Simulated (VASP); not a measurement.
Here is a VASP 6.6.1 calculation.

INCAR

```
PREC = Accurate
ENCUT = 600
EDIFF = 1E-6
ISMEAR = -1
SIGMA = 0.05
LREAL = False
LASPH = True
NELM = 100
ALGO = Normal
ISIF = 3
LWAVE = False
LCHARG = False
ISPIN = 2
MAGMOM = 0 0 4 4 3 3
LORBIT = 11
LMAXMIX = 4
GGA = B5
ALDAX = 1.0
AGGAX = 1.0
AGGAC = 1.0
ALDAC = 0.0
IVDW = 13
VDW_S6 = 1.0
VDW_S8 = 2.34076671
VDW_A1 = 0.44488865
VDW_A2 = 4.0933009
IBRION = 2
NSW = 40
EDIFFG = -0.01
```

File KPOINTS:

```
Automatic mesh
0
Gamma
  6 6 4
```

Contents of POSCAR:

```
MnCrAs
1.0
    3.5779930000      0.0000000000      0.0000000000
    0.0000000000      3.5779930000      0.0000000000
    0.0000000000      0.0000000000      6.1262650000
As Mn Cr
2 2 2
Direct
    0.5000000000      0.0000000000      0.7280640000
    0.0000000000      0.5000000000      0.2719360000
    0.5000000000      0.5000000000      0.0000000000
    0.0000000000      0.0000000000      0.0000000000
    0.5000000000      0.0000000000      0.3347100000
    0.0000000000      0.5000000000      0.6652900000
```

Potentials or basis: VASP PAW PBE potentials, release 64 (As, Mn_pv, Cr_pv).

Launch:

```console
$ cat potpaw_PBE.64/As/POTCAR potpaw_PBE.64/Mn_pv/POTCAR potpaw_PBE.64/Cr_pv/POTCAR > POTCAR
$ mpirun -np 1 vasp_std > vasp.out
```

(1) What does it give for the space group after relaxing (to 0.05 Å)?

(2) Estimate the site moments.

Answers

(1) P4/nmm (No. 129).

(2) As -0.03; Mn +0.76; Cr +0.49 μB.

Cost: the BLYP+D4 cell relaxation behind this (6 atoms in its input) needed 62 min on one MPI rank of Intel Xeon 6975P-C (Granite Rapids). The host was shared with other jobs, which can slow a run.
